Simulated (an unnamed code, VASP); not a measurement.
## Al2O3 (Corundum): VASP beside the unnamed code

One calculation is typed for both programs; each brings its own data sets. How far apart do they land? The cell is taken from a series of runs on this material, whose earlier steps may have relaxed, scaled, displaced or heated it; both programs get it as it stands.

Program: the unnamed code. Level of theory: plane waves, with VASP 6.6.1 beside it; HSE06. Results are calculated unless marked as measured.

## 1. Set-up

Symmetry: C2/c, No. 15, monoclinic system. The conventional cell has a = 8.245 Å, b = 4.951 Å, c = 5.130 Å, α = 90.00°, β = 122.39°, γ = 90.00°. Al has 6 O at 1.87 to 2.02 Å nearest. Nearest to O lie 4 Al at 1.87 to 2.02 Å. Nearest to O lie 4 Al at 1.87 to 2.00 Å. Farther neighbours and most contacts between anions are not listed.

## 2. VASP: single point, HSE06

With cell and atoms fixed, the geometry can't cause a difference; cores, projectors, grids and the points listed under the comparison can.

Lines of VASP's logs that name or quote its potential files are left out.

The run reads the wave functions of an earlier VASP run, which isn't shown here.

The input, INCAR:

```
SYSTEM = Al2O3
PREC = Accurate
ENCUT = 520
EDIFF = 1E-06
NELM = 100
ISMEAR = 0
SIGMA = 0.01
LREAL = .FALSE.
ALGO = Normal
LHFCALC = .TRUE.
AEXX = 0.25
GGA = PE
HFSCREEN = 0.208
LASPH = .TRUE.
NBANDS = 34
PRECFOCK = Fast
LORBIT = 11
LWAVE = .FALSE.
LCHARG = .FALSE.
KPAR = 8
ISIF = 2
```

The input, POSCAR:

```
Al2O3
1.0
    2.4754600000      1.3742379782      4.3318666667
   -2.4754600000      1.3742379782      4.3318666667
    0.0000000000     -2.7484759565      4.3318666667
Al O
4 6
Direct
    0.3499840259      0.3523600766      0.3559354122
    0.1476399234      0.1500159741      0.1440645878
    0.6500159741      0.6476399234      0.6440645878
    0.8523600766      0.8499840259      0.8559354122
    0.5553116327      0.9446883673      0.2500000000
    0.2514016422      0.5541601418      0.9426761161
    0.9458398582      0.2485983578      0.5573238839
    0.4446883673      0.0553116327      0.7500000000
    0.7485983578      0.4458398582      0.0573238839
    0.0541601418      0.7514016422      0.4426761161
```

The input, KPOINTS:

```
Automatic mesh
0
Gamma
4 4 4
0 0 0
```

Potentials, in the order of the species: Al and O (PBE family, release 64).

Launch:

```console
mpirun -np 8 vasp_std
```

Numbers of over 12 decimals in the logs are rounded to 6 here.

Log:

```text
[banner, memory and clock lines left out]
running    8 mpi-ranks, on    1 nodes
 distrk:  each k-point on    1 cores,    8 groups
 distr:  one band on    1 cores,    1 groups

 POSCAR found type information on POSCAR AlO
 POSCAR found :  2 types and      10 ions
|                                                                             |
|           W    W    AA    RRRRR   N    N  II  N    N   GGGG   !!!           |
|           W    W   A  A   R    R  NN   N  II  NN   N  G    G  !!!           |
|           W    W  A    A  R    R  N N  N  II  N N  N  G       !!!           |
|           W WW W  AAAAAA  RRRRR   N  N N  II  N  N N  G  GGG   !            |
|           WW  WW  A    A  R   R   N   NN  II  N   NN  G    G                |
|           W    W  A    A  R    R  N    N  II  N    N   GGGG   !!!           |
|                                                                             |
|     For optimal performance we recommend to set                             |
|       NCORE = 2 up to number-of-cores-per-socket                            |
|     NCORE specifies how many cores store one orbital (NPAR=cpu/NCORE).      |
|     This setting can greatly improve the performance of VASP for DFT.       |
|     The default, NCORE=1 might be grossly inefficient on modern             |
|     multi-core architectures or massively parallel machines. Do your        |
|     Unfortunately you need to use the default for GW and RPA                |
|     calculations (for HF NCORE is supported but not extensively tested      |
|     yet).                                                                   |
|                                                                             |

 LDA part: xc-table for (Slater+PW92), standard interpolation
 found WAVECAR, reading the header
 POSCAR, INCAR and KPOINTS ok, starting setup
 FFT: planning ... GRIDC
 FFT: planning ... GRID_SOFT
 FFT: planning ... GRID
 reading WAVECAR
 the WAVECAR file was read successfully
 initial charge from wavefunction
 entering main loop
       N       E                     dE             d eps       ncg     rms          rms(c)
DAV:   1    -0.900389762809E+02   -0.90039E+02   -0.20841E+00  2084   0.790E+00    0.138E+01
DAV:   2    -0.900538617111E+02   -0.14885E-01   -0.55403E-02  2058   0.127E+00    0.990E+00
DAV:   3    -0.900498117129E+02    0.40500E-02   -0.30464E-03  2020   0.301E-01    0.627E+00
DAV:   4    -0.900486449756E+02    0.11667E-02   -0.71517E-04  2008   0.141E-01    0.376E+00
DAV:   5    -0.900482512407E+02    0.39373E-03   -0.12088E-04  2012   0.735E-02    0.222E+00
DAV:   6    -0.900481151981E+02    0.13604E-03   -0.49377E-05  2008   0.517E-02    0.130E+00
DAV:   7    -0.900480715644E+02    0.43634E-04   -0.16332E-05  1998   0.290E-02    0.750E-01
DAV:   8    -0.900480575156E+02    0.14049E-04   -0.52664E-06  2006   0.155E-02    0.433E-01
DAV:   9    -0.900480532441E+02    0.42714E-05   -0.16973E-06  1418   0.902E-03    0.254E-01
DAV:  10    -0.900480520083E+02    0.12358E-05   -0.87523E-07  1162   0.681E-03    0.146E-01
DAV:  11    -0.900480517364E+02    0.27196E-06   -0.28930E-07   976   0.374E-03
   1 F= -.90048052E+02 E0= -.90048052E+02  d E =-.198967E-11
```

From OUTCAR (step 2):

```text
ion  position               nearest neighbor table
   1  0.350  0.352  0.356-   8 1.87   9 1.87  10 1.91   7 1.97   6 2.00   5 2.02   2 2.67   3 2.82
                             3 2.85   3 2.87   2 3.19   2 3.29   2 3.29
   2  0.148  0.150  0.144-   8 1.87  10 1.87   9 1.91   6 1.97   7 2.00   5 2.02   1 2.67   4 2.82
                             4 2.85   4 2.87   1 3.19   1 3.29   1 3.29
   3  0.650  0.648  0.644-   5 1.87   6 1.87   7 1.91  10 1.97   9 2.00   8 2.02   4 2.67   1 2.82
                             1 2.85   1 2.87   4 3.19   4 3.29   4 3.29
   4  0.852  0.850  0.856-   5 1.87   7 1.87   6 1.91   9 1.97  10 2.00   8 2.02   3 2.67   2 2.82
                             2 2.85   2 2.87   3 3.19   3 3.29   3 3.29
   5  0.555  0.945  0.250-   3 1.87   4 1.87   1 2.02   2 2.02
   6  0.251  0.554  0.943-   3 1.87   4 1.91   2 1.97   1 2.00
   7  0.946  0.249  0.557-   4 1.87   3 1.91   1 1.97   2 2.00
   8  0.445  0.055  0.750-   1 1.87   2 1.87   3 2.02   4 2.02
   9  0.749  0.446  0.057-   1 1.87   2 1.91   4 1.97   3 2.00
  10  0.054  0.751  0.443-   2 1.87   1 1.91   3 1.97   4 2.00

  LATTYP: Found a base centered monoclinic cell.
 ALAT       =     8.2454278694
 B/A-ratio  =     0.6004442800
 C/A-ratio  =     0.6221900387
 COS(beta)  =    -0.5357419962

 Subroutine GETGRP returns: Found  4 space group operations
 (whereof  2 operations were pure point group operations)

The static configuration has the point symmetry S_2 .
 The point group associated with its full space group is C_2h.

 Found     24 irreducible k-points:

   k-points           NKPTS =     24   k-points in BZ     NKDIM =     64   number of bands    NBANDS=     34

   dimension x,y,z NGX =    40 NGY =   40 NGZ =   40
   dimension x,y,z NGXF=    80 NGYF=   80 NGZF=   80

   ENCUT  =  520.0 eV  38.22 Ry    6.18 a.u.   9.62  9.62  9.54*2*pi/ulx,y,z

   NELECT =      48.0000    total number of electrons

 k-points in reciprocal lattice and weights: Automatic mesh
   0.00000000  0.00000000  0.00000000       0.016
   0.25000000 -0.00000000 -0.00000000       0.062
   0.50000000 -0.00000000 -0.00000000       0.031
   0.25000000  0.25000000 -0.00000000       0.031
   0.50000000  0.25000000  0.00000000       0.062
  -0.25000000  0.25000000  0.00000000       0.031
   0.50000000  0.50000000 -0.00000000       0.016
   0.00000000  0.00000000  0.25000000       0.031
   0.25000000  0.00000000  0.25000000       0.062
[...]
-0.25000000  0.25000000  0.50000000       0.031
   0.50000000  0.50000000  0.50000000       0.016

  exchange ACFDT corr.  =         0.00000000  see jH, gK, PRB 81, 115126

 average (electrostatic) potential at core
       1 -68.2127       2 -68.2127       3 -68.2127       4 -68.2127       5 -61.2604
       6 -61.3479       7 -61.3479       8 -61.2604       9 -61.3479      10 -61.3479

 E-fermi :   4.5978

 k-point     1 :       0.0000    0.0000    0.0000
  band No.  band energies     occupation
    ...
     20       3.7771      2.00000
     21       3.9927      2.00000
     22       4.2489      2.00000
     23       4.4473      2.00000
     24       4.5559      2.00000
     25      11.9083      0.00000
     26      14.9304      0.00000
     27      16.7597      0.00000
     28      17.4945      0.00000
     29      17.8495      0.00000
    ...

 k-point     2 :       0.2500   -0.0000   -0.0000
  band No.  band energies     occupation
    ...
     20       3.2014      2.00000
     21       3.6370      2.00000
     22       4.0161      2.00000
     23       4.3006      2.00000
     24       4.4043      2.00000
     25      13.2357      0.00000
     26      15.9643      0.00000
     27      16.0982      0.00000
     28      16.6014      0.00000
     29      17.2115      0.00000
    ...

 k-point     3 :       0.5000   -0.0000   -0.0000
  band No.  band energies     occupation
    ...
     20       3.1910      2.00000
     21       3.4740      2.00000
     22       3.5055      2.00000
     23       4.1641      2.00000
     24       4.2251      2.00000
     25      15.2686      0.00000
     26      15.3706      0.00000
     27      15.6326      0.00000
     28      15.6684      0.00000
     29      17.6077      0.00000
    ...

  Total      -10.4969854     -3.7254376     -2.7867301      0.0000000     -0.4371138      0.0000000
  in kB     -190.2089655    -67.5062027    -50.4965031      0.0000000     -7.9206508      0.0000000
  external PRESSURE =    -102.7372238 kB  Pullay stress =       0.0000000 kB

  energy-cutoff  :      520.00
  volume of cell :       88.42
      direct lattice vectors                 reciprocal lattice vectors
     2.475460000  1.374237978  4.331866667     0.201982662  0.121279334  0.076949121
    -2.475460000  1.374237978  4.331866667    -0.201982662  0.121279334  0.076949121
     0.000000000 -2.748475957  4.331866667     0.000000000 -0.242558668  0.076949121

 POSITION                                       TOTAL-FORCE (eV/Angst)
 -----------------------------------------------------------------------------------
     -0.00588     -0.01309      4.58433         0.016029     -0.007707     -0.033847
     -0.00588      0.01309      1.91347         0.016029      0.007707      0.033847
      0.00588      0.01309      8.41127        -0.016029      0.007707      0.033847
      0.00588     -0.01309     11.08213        -0.016029     -0.007707     -0.033847
     -0.96389      1.37424      7.58077         0.002668      0.000000     -0.000000
     -0.74947     -1.48389      7.57313         0.033389     -0.037944      0.007781
      1.72599      0.10965      7.58840         0.033389      0.037944     -0.007781
      0.96389     -1.37424      5.41483        -0.002668      0.000000     -0.000000
      0.74947      1.48389      5.42247        -0.033389      0.037944     -0.007781
     -1.72599     -0.10965      5.40720        -0.033389     -0.037944      0.007781
 -----------------------------------------------------------------------------------
    total drift:                                0.000001      0.000000     -0.000000

  FREE ENERGIE OF THE ION-ELECTRON SYSTEM (eV)
  ---------------------------------------------------
  free  energy   TOTEN  =       -90.0480517364 eV

  energy  without entropy=      -90.0480517364  energy(sigma->0) =      -90.04805174

 total charge
# of ion       s       p       d       tot
------------------------------------------
    1        0.341   0.387   0.000   0.727
    2        0.341   0.387   0.000   0.727
    3        0.341   0.387   0.000   0.727
    4        0.341   0.387   0.000   0.727
    5        1.551   3.643   0.000   5.193
    6        1.551   3.641   0.000   5.192
    7        1.551   3.641   0.000   5.192
    8        1.551   3.643   0.000   5.193
    9        1.551   3.641   0.000   5.192
   10        1.551   3.641   0.000   5.192
--------------------------------------------------
tot         10.668  23.395   0.000  34.063

[... 3 further parts left out ...]
```

The run ends at a pressure of -10.27 GPa, with forces up to 0.051 eV/Å.

(Part 1 of 2 ends here.)

[Lines on the potential files, build, host, timing and source positions are cut from VASP's logs without a mark.]

[Logs are printed without paths, hosts, clocks, repeated set-up lines and the standing remarks that a program may print on its own settings, such as how far it seeks lower states.]

[Hosts, paths, dates, database ids (printed as entryN), source tags and the programs' standing remarks are cut or masked in the printed files.]

[VASP runs that did not converge can be left out without a line of their own.]
